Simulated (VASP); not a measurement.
# MoPt2 (Immm) in VASP: single point with PBEsol

Aim: the single point of MoPt2 with PBEsol.

Program: VASP 6.6.1. These are calculated values, not measurements. Logs are shortened: lines on timing, memory, paths and dates and some standing lists are left out, and cuts for length are marked.

### Step 1. The cell of the first run

Symmetry: Immm, No. 71, orthorhombic system. The conventional cell has a = 2.746 Å, b = 3.931 Å, c = 8.262 Å, α = 90.00°, β = 90.00°, γ = 90.00°. Within 3.6 Å of Mo (site symmetry mmm) lie 2 Mo at 2.75 Å and 10 Pt at 2.75 to 2.78 Å. Pt (site symmetry mm2) has 7 Pt at 2.70 to 2.79 Å and 5 Mo at 2.75 to 2.78 Å within 3.6 Å.

### Step 2. Single point, PBEsol

INCAR reads:

```
PREC     = Accurate       # precision mode
ENCUT    = 520            # plane-wave cutoff, eV
EDIFF    = 1E-7           # SCF threshold, eV
ISMEAR   = 0              # smearing method
SIGMA    = 0.05           # smearing width, eV
LREAL    = False          # projectors in reciprocal space
LASPH    = True           # aspherical terms in the spheres
NELM     = 100            # most SCF steps
ALGO     = Fast           # electronic algorithm
ISIF     = 2              # what is computed and relaxed
LWAVE    = False          # write WAVECAR
LCHARG   = False          # write CHGCAR
GGA      = PS             # functional
NBANDS   = 24             # bands
```

KPOINTS reads:

```
Automatic mesh
0
Gamma
  14 14 14
```

POSCAR reads:

```
MoPt2
1.0
   -1.3730726090      1.9656977059      4.1307961459
    1.3730726090     -1.9656977059      4.1307961459
    1.3730726090      1.9656977059     -4.1307961459
Mo Pt
1 2
Direct
    0.0000000000      0.0000000000      0.0000000000
    0.3365111597      0.3365111597      0.0000000000
    0.6634888403      0.6634888403      0.0000000000
```

Potentials or basis: VASP PAW PBE potentials, release 64 (Mo_sv, Pt).

On the command line:

```console
cat potpaw_PBE.64/Mo_sv/POTCAR potpaw_PBE.64/Pt/POTCAR > POTCAR
mpirun -np 1 vasp_std > vasp.out
```

OUTCAR:

```text
PREC = Accurate
   ENCUT = 520
   EDIFF = 1E-7
   ISMEAR = 0
   LREAL = False
   LASPH = True
   NELM = 100
   ISIF = 2
   GGA = PS

 ion  position               nearest neighbor table
   1  0.000  0.000  0.000-   3 2.75   3 2.75   3 2.75   2 2.75   3 2.75   2 2.75   2 2.75   2 2.75
                             2 2.78   3 2.78
   2  0.337  0.337  0.000-   3 2.70   1 2.75   1 2.75   1 2.75   1 2.75   1 2.78   3 2.79   3 2.79
                             3 2.79   3 2.79
   3  0.663  0.663  0.000-   2 2.70   1 2.75   1 2.75   1 2.75   1 2.75   1 2.78   2 2.79   2 2.79
                             2 2.79   2 2.79

  LATTYP: Found a body centered orthorhombic cell.
 ALAT       =     2.7461452180
 B/A-ratio  =     1.4316050681
 C/A-ratio  =     3.0084324156

  Lattice vectors:

 A1 = (  -1.3730726090,   1.9656977059,   4.1307961459)
 A2 = (   1.3730726090,  -1.9656977059,   4.1307961459)
 A3 = (   1.3730726090,   1.9656977059,  -4.1307961459)

Analysis of symmetry for initial positions (statically):
=====================================================================
 Subroutine PRICEL returns:
 Original cell was already a primitive cell.

 Routine SETGRP: Setting up the symmetry group for a
 body centered orthorhombic supercell.

 Subroutine GETGRP returns: Found  8 space group operations
 (whereof  8 operations were pure point group operations)
 out of a pool of  8 trial point group operations.

The static configuration has the point symmetry D_2h.

Analysis of symmetry for dynamics (positions and initial velocities):
=====================================================================
 Subroutine PRICEL returns:
 Original cell was already a primitive cell.

 Routine SETGRP: Setting up the symmetry group for a
 body centered orthorhombic supercell.

 Subroutine GETGRP returns: Found  8 space group operations
 (whereof  8 operations were pure point group operations)
 out of a pool of  8 trial point group operations.

The dynamic configuration has the point symmetry D_2h.

 Subroutine INISYM returns: Found  8 space group operations
 (whereof  8 operations are pure point group operations),
 and found     1 'primitive' translations

----------------------------------------------------------------------------------------

                                     Primitive cell

  volume of cell :      44.5968

  direct lattice vectors                    reciprocal lattice vectors
    -1.373072609  1.965697706  4.130796146     0.000000000  0.254362611  0.121042042
     1.373072609 -1.965697706  4.130796146     0.364146802  0.000000000  0.121042042
     1.373072609  1.965697706 -4.130796146     0.364146802  0.254362611  0.000000000

  length of vectors
     4.776271837  4.776271837  4.776271837     0.281694007  0.383736980  0.444188284

  position of ions in fractional coordinates (direct lattice)
     0.000000000  0.000000000  0.000000000
     0.336511160  0.336511160  0.000000000
     0.663488840  0.663488840  0.000000000

  ion indices of the primitive-cell ions
   primitive index   ion index
                 1           1
                 2           2
                 3           3

----------------------------------------------------------------------------------------

 KPOINTS: Automatic mesh

Automatic generation of k-mesh.
 Grid dimensions read from file:
 generate k-points for:   14   14   14

 Generating k-lattice:

  Cartesian coordinates                     Fractional coordinates (reciprocal lattice)
     0.000000000  0.018168758  0.008645860     0.071428571 -0.000000000  0.000000000
     0.026010486  0.000000000  0.008645860    -0.000000000  0.071428571  0.000000000
     0.026010486  0.018168758  0.000000000     0.000000000  0.000000000  0.071428571

  Length of vectors
     0.020121000  0.027409784  0.031727735

  Shift w.r.t. Gamma in fractional coordinates (k-lattice)
     0.000000000  0.000000000  0.000000000

 Subroutine IBZKPT returns following result:
 ===========================================

 Found    428 irreducible k-points:

 Following reciprocal coordinates:
            Coordinates               Weight
  0.000000  0.000000  0.000000      1.000000
  0.071429  0.000000  0.000000      4.000000
  0.142857  0.000000  0.000000      4.000000
  0.214286 -0.000000  0.000000      4.000000
  0.285714  0.000000  0.000000      4.000000
  0.357143  0.000000  0.000000      4.000000
[... 16 lines left out ...]
  0.000000  0.142857 -0.000000      4.000000
  0.071429  0.142857  0.000000      8.000000
 [... further k-points ...]
   k-points           NKPTS =    428   k-points in BZ     NKDIM =    428   number of bands    NBANDS=     24
   number of dos      NEDOS =    301   number of ions     NIONS =      3
   total plane-waves  NPLWV =  46656
   dimension x,y,z NGX =    36 NGY =   36 NGZ =   36
   dimension x,y,z NGXF=    72 NGYF=   72 NGZF=   72
   ions per type =               1   2
   NGX,Y,Z   is equivalent  to a cutoff of  12.53, 12.53, 12.53 a.u.
   NGXF,Y,Z  is equivalent  to a cutoff of  25.06, 25.06, 25.06 a.u.
 SYSTEM =  unknown system
   PREC   = accura    normal or accurate (medium, high low for compatibility)
   ISTART =      0    job   : 0-new  1-cont  2-samecut
   ICHARG =      2    charge: 1-file 2-atom 10-const
   ISPIN  =      1    spin polarized calculation?
   LNONCOLLINEAR =      F non collinear calculations
   LSORBIT =      F    spin-orbit coupling
   LASPH  =      T    aspherical Exc in radial PAW
   ENCUT  =  520.0 eV  38.22 Ry    6.18 a.u.   8.88  8.88  8.88*2*pi/ulx,y,z
   NELM   =    100;   NELMIN=  2; NELMDL= -5     # of ELM steps
   EDIFF  = 0.1E-06   stopping-criterion for ELM
   LREAL  =      F    real-space projection
   EDIFFG = 0.1E-05   stopping-criterion for IOM
   NSW    =      0    number of steps for IOM
   IBRION =     -1    ionic relax: 0-MD 1-quasi-New 2-CG
   NFREE  =      0    steps in history (QN), initial steepest desc. (CG)
   ISIF   =      2    stress and relaxation
   ISYM   =      2    0-nonsym 1-usesym 2-fastsym
   POTIM  = 0.5000    time-step for ionic-motion
   TEBEG  =    0.0;   TEEND  =   0.0 temperature during run
   PSTRESS=    0.0 pullay stress
   NELECT =      34.0000    total number of electrons
   NUPDOWN=      -1.0000    fix difference up-down
   EMIN   =  10.00;   EMAX   =-10.00  energy-range for DOS
   EFERMI =   0.00;   METHOD = LEGACY
   ISMEAR =     0;   SIGMA  =   0.05  broadening in eV -4-tet -1-fermi 0-gaus
   EFERMI_NEDOS =   21; number of points for ismear=-14 and -15
   IALGO  =     68    algorithm
   IMIX   =      4    mixing-type and parameters
     AMIX     =   0.40;   BMIX     =  1.00
     AMIX_MAG =   1.60;   BMIX_MAG =  1.00
  volume/ion in A,a.u.               =      14.87       100.32
  Fermi-wavevector in a.u.,A,eV,Ry     =   1.495546  2.826172 30.431582  2.236658
  Thomas-Fermi vector in A             =   2.607677
   LORBIT       =      0    0 simple, 1 ext, 2 COOP (PROOUT), +10 PAW based schemes
   GGA     = PS    functional components
   LHFCALC =     F    Hartree Fock is set to
   AEXX    =    0.0000 exact exchange contribution
   IVDW    =     0    specifies the selected vdW correction
   LEPSILON=     F    determine dielectric tensor
   LRPA    =     F    only Hartree local field effects (RPA)
 non-spin polarized calculation
 RMM-DIIS sequential band-by-band and
 Gauss-broadening in eV      SIGMA  =   0.05
  energy-cutoff  :      520.00
  volume of cell :       44.60
 maximum number of plane-waves:      1219
   NGX = 17   NGY = 17   NGZ = 17

 number of electron      33.9999999 magnetization

 Free energy of the ion-electron system (eV)
  ---------------------------------------------------
  ext. energy  EPLUGINS =         0.00000000
  ---------------------------------------------------
  free energy    TOTEN  =       -26.90509713 eV

  energy without entropy =      -26.90219886  energy(sigma->0) =      -26.90364800

 E-fermi :  12.3011     XC(G=0): -13.7553

 val. band max:       12.3000198748   @ k =  -0.2857   0.2857   0.1429
 cond. band min:      12.3031518851   @ k =  -0.2857   0.2857   0.1429
 fundamental gap:      0.0031320103
 Fermi energy:        12.3011000511

 k-point     1 :       0.0000    0.0000    0.0000
  band No.  band energies     occupation
      1     -49.0895      2.00000
      2     -23.2660      2.00000
      3     -23.2062      2.00000
      4     -22.6400      2.00000
      5       2.3404      2.00000
      6       5.9323      2.00000
[... 16 lines left out ...]
     23      21.7305      0.00000
     24      22.0419      0.00000

 k-point     2 :       0.0714    0.0000    0.0000
  band No.  band energies     occupation
      1     -49.0893      2.00000
      2     -23.2658      2.00000
      3     -23.2075      2.00000
      4     -22.6400      2.00000
      5       2.4244      2.00000
      6       5.9019      2.00000
[... 16 lines left out ...]
     23      20.4261      0.00000
     24      21.3712      0.00000

 k-point     3 :       0.1429    0.0000    0.0000
  band No.  band energies     occupation
      1     -49.0891      2.00000
      2     -23.2653      2.00000
      3     -23.2113      2.00000
      4     -22.6401      2.00000
      5       2.6701      2.00000
      6       5.8163      2.00000
[... 16 lines left out ...]
     23      18.9965      0.00000
     24      20.8723      0.00000

 k-point     4 :       0.2143   -0.0000    0.0000
  band No.  band energies     occupation
      1     -49.0886      2.00000
      2     -23.2646      2.00000
      3     -23.2166      2.00000
      4     -22.6401      2.00000
      5       3.0575      2.00000
      6       5.6638      2.00000
[... 16 lines left out ...]
     23      19.0769      0.00000
     24      20.9686      0.00000

 k-point     5 :       0.2857    0.0000    0.0000
  band No.  band energies     occupation
      1     -49.0882      2.00000
      2     -23.2639      2.00000
      3     -23.2224      2.00000
      4     -22.6402      2.00000
      5       3.5480      2.00000
      6       5.4203      2.00000
[... 16 lines left out ...]
     23      19.3906      0.00000
     24      21.7408      0.00000

 k-point     6 :       0.3571    0.0000    0.0000
  band No.  band energies     occupation
      1     -49.0878      2.00000
      2     -23.2633      2.00000
      3     -23.2274      2.00000
      4     -22.6403      2.00000
      5       4.0739      2.00000
      6       5.1511      2.00000
[... 16 lines left out ...]
     23      19.6412      0.00000
     24      22.9471      0.00000
[... 379 lines left out ...]
 k-point    21 :      -0.1429    0.0714   -0.0000
  band No.  band energies     occupation
      1     -49.0840      2.00000
      2     -23.2598      2.00000
      3     -23.2064      2.00000
      4     -22.6867      2.00000
      5       2.7645      2.00000
      6       6.0104      2.00000
[... 16 lines left out ...]
     23      19.1649      0.00000
     24      20.5813      0.00000

 k-point    22 :      -0.0714    0.0714    0.0000
  band No.  band energies     occupation
      1     -49.0842      2.00000
      2     -23.2605      2.00000
      3     -23.2026      2.00000
      4     -22.6866      2.00000
      5       2.5523      2.00000
      6       6.0708      2.00000
[... 16 lines left out ...]
     23      20.6352      0.00000
     24      21.2346      0.00000

 k-point    23 :       0.0000    0.1429   -0.0000
  band No.  band energies     occupation
      1     -49.0698      2.00000
      2     -23.2466      2.00000
      3     -23.1873      2.00000
      4     -22.8158      2.00000
      5       2.9651      2.00000
      6       6.3485      2.00000
[... 16 lines left out ...]
     23      21.0231      0.00000
     24      22.1128      0.00000

 k-point    24 :       0.0714    0.1429    0.0000
  band No.  band energies     occupation
      1     -49.0697      2.00000
      2     -23.2469      2.00000
      3     -23.1884      2.00000
      4     -22.8157      2.00000
      5       3.0994      2.00000
      6       6.2879      2.00000
[... 16 lines left out ...]
     23      20.1245      0.00000
     24      22.1017      0.00000

 [... further k-points ...]

------------------------ aborting loop because EDIFF is reached ----------------------------------------

  FORCE on cell =-STRESS in cart. coord.  units (eV):
  Direction    XX          YY          ZZ          XY          YZ          ZX
  --------------------------------------------------------------------------------------
  -------------------------------------------------------------------------------------
  Total       -0.0215425     -0.0318538     -0.0319998     -0.0000000      0.0000000      0.0000000
  in kB       -0.7739307     -1.1443746     -1.1496178     -0.0000000      0.0000000      0.0000000
  external PRESSURE =      -1.0226410 kB  Pullay stress =       0.0000000 kB

 VOLUME and BASIS-vectors are now :
 -----------------------------------------------------------------------------
  energy-cutoff  :      520.00
  volume of cell :       44.60
      direct lattice vectors                 reciprocal lattice vectors
    -1.373072609  1.965697706  4.130796146     0.000000000  0.254362611  0.121042042
     1.373072609 -1.965697706  4.130796146     0.364146802  0.000000000  0.121042042
     1.373072609  1.965697706 -4.130796146     0.364146802  0.254362611  0.000000000

 POSITION                                       TOTAL-FORCE (eV/Angst)
 -----------------------------------------------------------------------------------
      0.00000      0.00000      0.00000        -0.000000      0.000000     -0.000000
      0.00000      0.00000      2.78012        -0.000000     -0.000000     -0.003417
      0.00000      0.00000      5.48147         0.000000      0.000000      0.003417
 -----------------------------------------------------------------------------------
    total drift:                               -0.000000      0.000000     -0.000000

  FREE ENERGIE OF THE ION-ELECTRON SYSTEM (eV)
  ---------------------------------------------------
  free  energy   TOTEN  =       -26.9050971315 eV

  energy  without entropy=      -26.9021988628  energy(sigma->0) =      -26.90364800
```

Wall time 4.9 min (1 thread of Intel Xeon 6975P-C (Granite Rapids), shared host); peak memory 0.55 GiB.

What came out:

* Free energy: -26.9051 eV
* Pressure: -0.1 GPa
* Largest force: 0.003 eV/Å
* Band gap on the k mesh: zero (bands 17 and 18 overlap by 2.13 eV)

Forces on the atoms (eV/Å):
```
Mo   0.000  0.000  0.000
Pt   0.000  0.000 -0.003
Pt   0.000  0.000  0.003
```

Levels at points of the mesh, in eV from the Fermi level:
```csv
k point,band 15,band 16,band 17,band 18,band 19,band 20
"(0.00, 0.00, 0.00)",-2.13,-2.08,-1.14,-0.81,1.02,2.00
"(0.50, 0.00, 0.00)",-2.09,-1.45,-0.94,-0.27,0.83,1.39
"(0.00, 0.50, 0.00)",0.06,0.61,0.65,1.51,1.85,2.02
"(0.50, 0.50, 0.00)",-0.49,-0.49,-0.27,0.58,1.10,2.84
"(0.50, 0.50, 0.50)",-2.06,-1.74,-0.82,1.58,1.67,1.86
```

Caveat: the PAW data sets were made with another functional, which shifts forces and pressure a little; spin-orbit coupling is left out, which moves the levels of the heavy elements.
